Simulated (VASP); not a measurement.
# TiSb (P6_3/mmc) in VASP: further runs, part 2 of 2

VASP 6.6.1.

### 4 Single point, r2SCAN (biaxial strain in the a-b plane: +3.0 %, then relaxed in part)

File POSCAR:

```
TiSb
1.0
    4.1753944710      0.0000000000      0.0000000000
   -2.0876972355      3.6159976827      0.0000000000
    0.0000000000      0.0000000000      6.0143980426
Ti Sb
2 2
Direct
    0.0000000000      0.0000000000      0.0000000000
    0.0000000000      0.0000000000      0.5000000000
    0.3333333333      0.6666666667      0.2500000000
    0.6666666667      0.3333333333      0.7500000000
```

File INCAR.step1:

```
SYSTEM = TiSb
  ALGO = Normal
  EDIFF = 1E-5
  ENCUT = 550
  GGA = PE
  GGA_COMPAT = .False.
  ISMEAR = 0
  LASPH = .True.
  LCHARG = .False.
  LREAL = .False.
  LWAVE = .True.
  NBANDS = 25
  NELM = 120
  PREC = Accurate
  SIGMA = 0.1
```

File INCAR.step2:

```
SYSTEM = TiSb
  ALGO = Normal
  EDIFF = 1E-6
  ENCUT = 550
  GGA_COMPAT = .False.
  ISIF = 2
  ISMEAR = 0
  ISTART = 1
  LASPH = .True.
  LCHARG = .True.
  LELF = .True.
  LMIXTAU = .True.
  LREAL = .False.
  LVHAR = .True.
  LWAVE = .False.
  METAGGA = R2SCAN
  NBANDS = 25
  NELM = 120
  PREC = Accurate
  SIGMA = 0.1
```

File KPOINTS:

```
k-points
0
Gamma
  12 12 8
  0 0 0
```

Potentials or basis: VASP PAW PBE potentials, release 64 (Ti_sv, Sb).

Run with:

```
$ cat potpaw_PBE.64/Ti_sv/POTCAR potpaw_PBE.64/Sb/POTCAR > POTCAR
$ cp INCAR.step1 INCAR
$ mpirun -np 1 vasp_std > vasp.out
$ cp INCAR.step2 INCAR
$ mpirun -np 1 vasp_std > vasp.out
```

OUTCAR:

```text
SYSTEM = TiSb
   EDIFF = 1E-6
   ENCUT = 550
   ISIF = 2
   ISMEAR = 0
   ISTART = 1
   LASPH = .True.
   LREAL = .False.
   METAGGA = R2SCAN
   NELM = 120
   PREC = Accurate

 ion  position               nearest neighbor table
   1  0.000  0.000  0.000-   3 2.84   4 2.84   3 2.84   4 2.84   4 2.84   3 2.84
   2  0.000  0.000  0.500-   3 2.84   4 2.84   3 2.84   4 2.84   4 2.84   3 2.84
   3  0.333  0.667  0.250-   1 2.84   2 2.84   1 2.84   2 2.84   1 2.84   2 2.84
   4  0.667  0.333  0.750-   1 2.84   2 2.84   1 2.84   2 2.84   1 2.84   2 2.84

  LATTYP: Found a hexagonal cell.
 ALAT       =     4.1753944710
 C/A-ratio  =     1.4404382830

  Lattice vectors:

 A1 = (   4.1753944710,   0.0000000000,   0.0000000000)
 A2 = (  -2.0876972355,   3.6159976827,   0.0000000000)
 A3 = (   0.0000000000,   0.0000000000,   6.0143980426)

Analysis of symmetry for initial positions (statically):
=====================================================================
 Subroutine PRICEL returns:
 Original cell was already a primitive cell.

 Routine SETGRP: Setting up the symmetry group for a
 hexagonal supercell.

 Subroutine GETGRP returns: Found 24 space group operations
 (whereof 12 operations were pure point group operations)
 out of a pool of 24 trial point group operations.

The static configuration has the point symmetry D_3d.
 The point group associated with its full space group is D_6h.

Analysis of symmetry for dynamics (positions and initial velocities):
=====================================================================
 Subroutine PRICEL returns:
 Original cell was already a primitive cell.

 Routine SETGRP: Setting up the symmetry group for a
 hexagonal supercell.

 Subroutine GETGRP returns: Found 24 space group operations
 (whereof 12 operations were pure point group operations)
 out of a pool of 24 trial point group operations.

The dynamic configuration has the point symmetry D_3d.
 The point group associated with its full space group is D_6h.

 Subroutine INISYM returns: Found 24 space group operations
 (whereof 12 operations are pure point group operations),
 and found     1 'primitive' translations

----------------------------------------------------------------------------------------

                                     Primitive cell

  volume of cell :      90.8067

  direct lattice vectors                    reciprocal lattice vectors
     4.175394471  0.000000000  0.000000000     0.239498329  0.138274425  0.000000000
    -2.087697235  3.615997683  0.000000000     0.000000000  0.276548850  0.000000000
     0.000000000  0.000000000  6.014398043     0.000000000  0.000000000  0.166267678

  length of vectors
     4.175394471  4.175394471  6.014398043     0.276548850  0.276548850  0.166267678

  position of ions in fractional coordinates (direct lattice)
     0.000000000  0.000000000  0.000000000
     0.000000000  0.000000000  0.500000000
     0.333333333  0.666666667  0.250000000
     0.666666667  0.333333333  0.750000000

  ion indices of the primitive-cell ions
   primitive index   ion index
                 1           1
                 2           2
                 3           3
                 4           4

[... 26 lines left out ...]
 Following reciprocal coordinates:
            Coordinates               Weight
  0.000000  0.000000  0.000000      1.000000
  0.083333  0.000000  0.000000      6.000000
  0.166667 -0.000000  0.000000      6.000000
  0.250000  0.000000  0.000000      6.000000
  0.333333  0.000000  0.000000      6.000000
  0.416667  0.000000  0.000000      6.000000
[... 16 lines left out ...]
  0.250000  0.000000  0.125000     12.000000
  0.333333  0.000000  0.125000     12.000000
 [... further k-points ...]
   k-points           NKPTS =     95   k-points in BZ     NKDIM =     95   number of bands    NBANDS=     25
   number of dos      NEDOS =    301   number of ions     NIONS =      4
   total plane-waves  NPLWV =  49152
   dimension x,y,z NGX =    32 NGY =   32 NGZ =   48
   dimension x,y,z NGXF=    64 NGYF=   64 NGZF=   96
   ions per type =               2   2
   NGX,Y,Z   is equivalent  to a cutoff of  12.74, 12.74, 13.27 a.u.
   NGXF,Y,Z  is equivalent  to a cutoff of  25.48, 25.48, 26.54 a.u.
 SYSTEM =  TiSb
   PREC   = accura    normal or accurate (medium, high low for compatibility)
   ISTART =      1    job   : 0-new  1-cont  2-samecut
   ICHARG =      0    charge: 1-file 2-atom 10-const
   ISPIN  =      1    spin polarized calculation?
   LNONCOLLINEAR =      F non collinear calculations
   LSORBIT =      F    spin-orbit coupling
   LASPH  =      T    aspherical Exc in radial PAW
   ENCUT  =  550.0 eV  40.42 Ry    6.36 a.u.   7.98  7.98 11.50*2*pi/ulx,y,z
   NELM   =    120;   NELMIN=  2; NELMDL=  0     # of ELM steps
   EDIFF  = 0.1E-05   stopping-criterion for ELM
   LREAL  =      F    real-space projection
   EDIFFG = 0.1E-04   stopping-criterion for IOM
   NSW    =      0    number of steps for IOM
   IBRION =     -1    ionic relax: 0-MD 1-quasi-New 2-CG
   NFREE  =      0    steps in history (QN), initial steepest desc. (CG)
   ISIF   =      2    stress and relaxation
   ISYM   =      2    0-nonsym 1-usesym 2-fastsym
   POTIM  = 0.5000    time-step for ionic-motion
   TEBEG  =    0.0;   TEEND  =   0.0 temperature during run
   PSTRESS=    0.0 pullay stress
   NELECT =      34.0000    total number of electrons
   NUPDOWN=      -1.0000    fix difference up-down
   EMIN   =  10.00;   EMAX   =-10.00  energy-range for DOS
   EFERMI =   0.00;   METHOD = LEGACY
   ISMEAR =     0;   SIGMA  =   0.10  broadening in eV -4-tet -1-fermi 0-gaus
   EFERMI_NEDOS =   21; number of points for ismear=-14 and -15
   IALGO  =     38    algorithm
   IMIX   =      4    mixing-type and parameters
     AMIX     =   0.40;   BMIX     =  1.00
     AMIX_MAG =   1.60;   BMIX_MAG =  1.00
  volume/ion in A,a.u.               =      22.70       153.20
  Fermi-wavevector in a.u.,A,eV,Ry     =   1.179945  2.229773 18.942995  1.392271
  Thomas-Fermi vector in A             =   2.316247
   LORBIT       =      0    0 simple, 1 ext, 2 COOP (PROOUT), +10 PAW based schemes
   METAGGA = R2SCAN    functional components
   LHFCALC =     F    Hartree Fock is set to
   AEXX    =    0.0000 exact exchange contribution
   IVDW    =     0    specifies the selected vdW correction
   LEPSILON=     F    determine dielectric tensor
   LRPA    =     F    only Hartree local field effects (RPA)
 non-spin polarized calculation
 Gauss-broadening in eV      SIGMA  =   0.10
  energy-cutoff  :      550.00
  volume of cell :       90.81
 maximum number of plane-waves:      2682
 NGX is ok and might be reduce to    32
   NGX = 15   NGY = 15   NGZ = 23

 number of electron      33.9999997 magnetization

 Free energy of the ion-electron system (eV)
  ---------------------------------------------------
  ext. energy  EPLUGINS =         0.00000000
  ---------------------------------------------------
  free energy    TOTEN  =       -79.53030031 eV

  energy without entropy =      -79.51355005  energy(sigma->0) =      -79.52192518

 E-fermi :   8.2304     XC(G=0): -11.0985

 val. band max:        8.2276517367   @ k =   0.1667  -0.0000   0.2500
 cond. band min:       8.2325865628   @ k =   0.0833   0.0000   0.0000
 fundamental gap:      0.0049348261
 Fermi energy:         8.2304137489

 k-point     1 :       0.0000    0.0000    0.0000
  band No.  band energies     occupation
      1     -51.7141      2.00000
      2     -51.6850      2.00000
      3     -27.0328      2.00000
      4     -27.0328      2.00000
      5     -27.0023      2.00000
      6     -27.0023      2.00000
[... 661 lines left out ...]
     24      10.6396      0.00000
     25      11.8761      0.00000

 [... further k-points ...]

------------------------ aborting loop because EDIFF is reached ----------------------------------------

  FORCE on cell =-STRESS in cart. coord.  units (eV):
  Direction    XX          YY          ZZ          XY          YZ          ZX
  --------------------------------------------------------------------------------------
  -------------------------------------------------------------------------------------
  Total       -1.8206998     -1.8206998      0.1537128      0.0000000      0.0000000      0.0000000
  in kB      -32.1241104    -32.1241104      2.7120820      0.0000000      0.0000000      0.0000000
  external PRESSURE =     -20.5120463 kB  Pullay stress =       0.0000000 kB

 VOLUME and BASIS-vectors are now :
 -----------------------------------------------------------------------------
  energy-cutoff  :      550.00
  volume of cell :       90.81
      direct lattice vectors                 reciprocal lattice vectors
     4.175394471  0.000000000  0.000000000     0.239498329  0.138274425  0.000000000
    -2.087697235  3.615997683  0.000000000     0.000000000  0.276548850  0.000000000
     0.000000000  0.000000000  6.014398043     0.000000000  0.000000000  0.166267678

 POSITION                                       TOTAL-FORCE (eV/Angst)
 -----------------------------------------------------------------------------------
      0.00000      0.00000      0.00000        -0.000000     -0.000000     -0.000000
      0.00000      0.00000      3.00720        -0.000000     -0.000000     -0.000000
     -0.00000      2.41067      1.50360        -0.000000      0.000000     -0.000000
      2.08770      1.20533      4.51080         0.000000     -0.000000      0.000000
 -----------------------------------------------------------------------------------
    total drift:                                0.000000     -0.000000      0.000000

  FREE ENERGIE OF THE ION-ELECTRON SYSTEM (eV)
  ---------------------------------------------------
  free  energy   TOTEN  =       -79.5303003070 eV

  energy  without entropy=      -79.5135500530  energy(sigma->0) =      -79.52192518
```

It took 11 min on 1 thread of Oxide Virtual Turin-like, shared host; peak memory 0.33 GiB.

Results:

```
Free energy            : -79.5303 eV
Pressure               : -2.1 GPa
Band gap on the k mesh : zero (bands 17 and 18 overlap by 0.73 eV)
```

Levels at points of the mesh, in eV from the Fermi level:
| k point | band 14 | band 15 | band 16 | band 17 | band 18 | band 19 | band 20 | band 21 |
| --- | --- | --- | --- | --- | --- | --- | --- | --- |
| (0.00, 0.00, 0.00) | -1.34 | -0.37 | -0.37 | -0.04 | -0.04 | 0.54 | 0.54 | 1.53 |
| (0.50, 0.00, 0.00) | -2.94 | -2.68 | -2.10 | -1.47 | 0.49 | 0.54 | 0.70 | 1.06 |
| (0.00, 0.00, 0.50) | -2.13 | -2.13 | -2.13 | 0.28 | 0.28 | 0.28 | 0.28 | 0.90 |
| (0.50, 0.00, 0.50) | -2.39 | -2.02 | -2.02 | 0.02 | 0.02 | 0.73 | 0.73 | 0.89 |

Caveat: the cell differs from its parent crystal (biaxial strain in the a-b plane: +3.0 %, then relaxed in part); the PAW data sets were made with another functional, which shifts forces and pressure a little; spin-orbit coupling is left out, which moves the levels of the heavy elements.

### 5 Single point, r2SCAN (biaxial strain in the a-b plane: +3.0 %)

POSCAR, as its differences from that of step 4:

```diff
@@ -4,3 +4,3 @@
    -2.0876972355      3.6159976827      0.0000000000
-    0.0000000000      0.0000000000      6.0143980426
+    0.0000000000      0.0000000000      6.0783116334
 Ti Sb
```

File INCAR.step1:

```
SYSTEM = TiSb
  PREC = Accurate
  ENCUT = 550
  ISMEAR = 0
  SIGMA = 0.1
  LREAL = .FALSE.
  LASPH = .TRUE.
  NELM = 120
  NBANDS = 25
  GGA = PE
  ALGO = Normal
  EDIFF = 1E-5
  LWAVE = .TRUE.
  LCHARG = .FALSE.
  GGA_COMPAT = .FALSE.
```

File INCAR.step2:

```
SYSTEM = TiSb
  PREC = Accurate
  ENCUT = 550
  EDIFF = 1E-6
  ISMEAR = 0
  SIGMA = 0.1
  LREAL = .FALSE.
  LASPH = .TRUE.
  NELM = 120
  ALGO = Normal
  ISIF = 2
  LWAVE = .FALSE.
  LCHARG = .TRUE.
  METAGGA = R2SCAN
  LMIXTAU = .TRUE.
  LELF = .TRUE.
  LVHAR = .TRUE.
  NBANDS = 25
  ISTART = 1
  GGA_COMPAT = .FALSE.
```

File KPOINTS:

```
Automatic mesh
0
G
  12 12 8
  0 0 0
```

Run with:

```
$ cat potpaw_PBE.64/Ti_sv/POTCAR potpaw_PBE.64/Sb/POTCAR > POTCAR
$ cp INCAR.step1 INCAR
$ mpirun -np 1 vasp_std > vasp.out
$ cp INCAR.step2 INCAR
$ mpirun -np 1 vasp_std > vasp.out
```

Run time: 11 min. Hardware: 1 thread of Oxide Virtual Turin-like, shared host; peak memory 0.34 GiB.

It converged, with:

| Quantity | Value |
| --- | --- |
| Free energy | -79.5272 eV |
| Pressure | -3.0 GPa |
| Band gap on the k mesh | zero (bands 17 and 18 overlap by 0.69 eV) |

Stress tensor (GPa, compression positive):
```
-3.91  0.00  0.00
 0.00 -3.91  0.00
 0.00  0.00 -1.32
```

Levels at points of the mesh, in eV from the Fermi level:
```tsv
k point	band 15	band 16	band 17	band 18	band 19	band 20
(0.00, 0.00, 0.00)	-0.33	-0.33	-0.05	-0.05	0.55	0.55
(0.50, 0.00, 0.00)	-2.65	-2.04	-1.43	0.52	0.55	0.68
(0.00, 0.00, 0.50)	-2.09	-2.09	0.29	0.29	0.29	0.29
(0.50, 0.00, 0.50)	-2.05	-2.05	0.00	0.00	0.73	0.73
```

Caveat: the cell differs from its parent crystal (biaxial strain in the a-b plane: +3.0 %); the cell stands under tension; the PAW data sets were made with another functional, which shifts forces and pressure a little; spin-orbit coupling is left out, which moves the levels of the heavy elements.

### 6 Summary

```tsv
cell	gap on the mesh (eV)	pressure (GPa)
a = 4.013, b = 4.013, c = 6.257 Å, angles 90.0, 90.0, 120.0°, 4 atoms	none	1.0
a = 4.135, b = 4.135, c = 6.115 Å, angles 90.0, 90.0, 120.0°, 4 atoms	none	-2.0
a = 4.175, b = 4.175, c = 6.014 Å, angles 90.0, 90.0, 120.0°, 4 atoms	none	-2.1
a = 4.175, b = 4.175, c = 6.078 Å, angles 90.0, 90.0, 120.0°, 4 atoms	none	-3.0
```

Alike in all rows: task single point; level r2SCAN; potentials or basis VASP PAW PBE potentials, release 64 (Ti_sv, Sb); no spin polarisation; k mesh 12 × 12 × 8; cutoff (eV) 550; smearing gaussian 0.1 eV.

Caveats: the PAW data sets were made with another functional, which shifts forces and pressure a little; spin-orbit coupling is left out, which moves the levels of the heavy elements; the cell stands under tension (at least some runs).

Total energies depend on the potentials used, so only differences within one code and one set of settings carry meaning.

The gap in the log of VASP goes by the Fermi energy; the results here count the filled bands.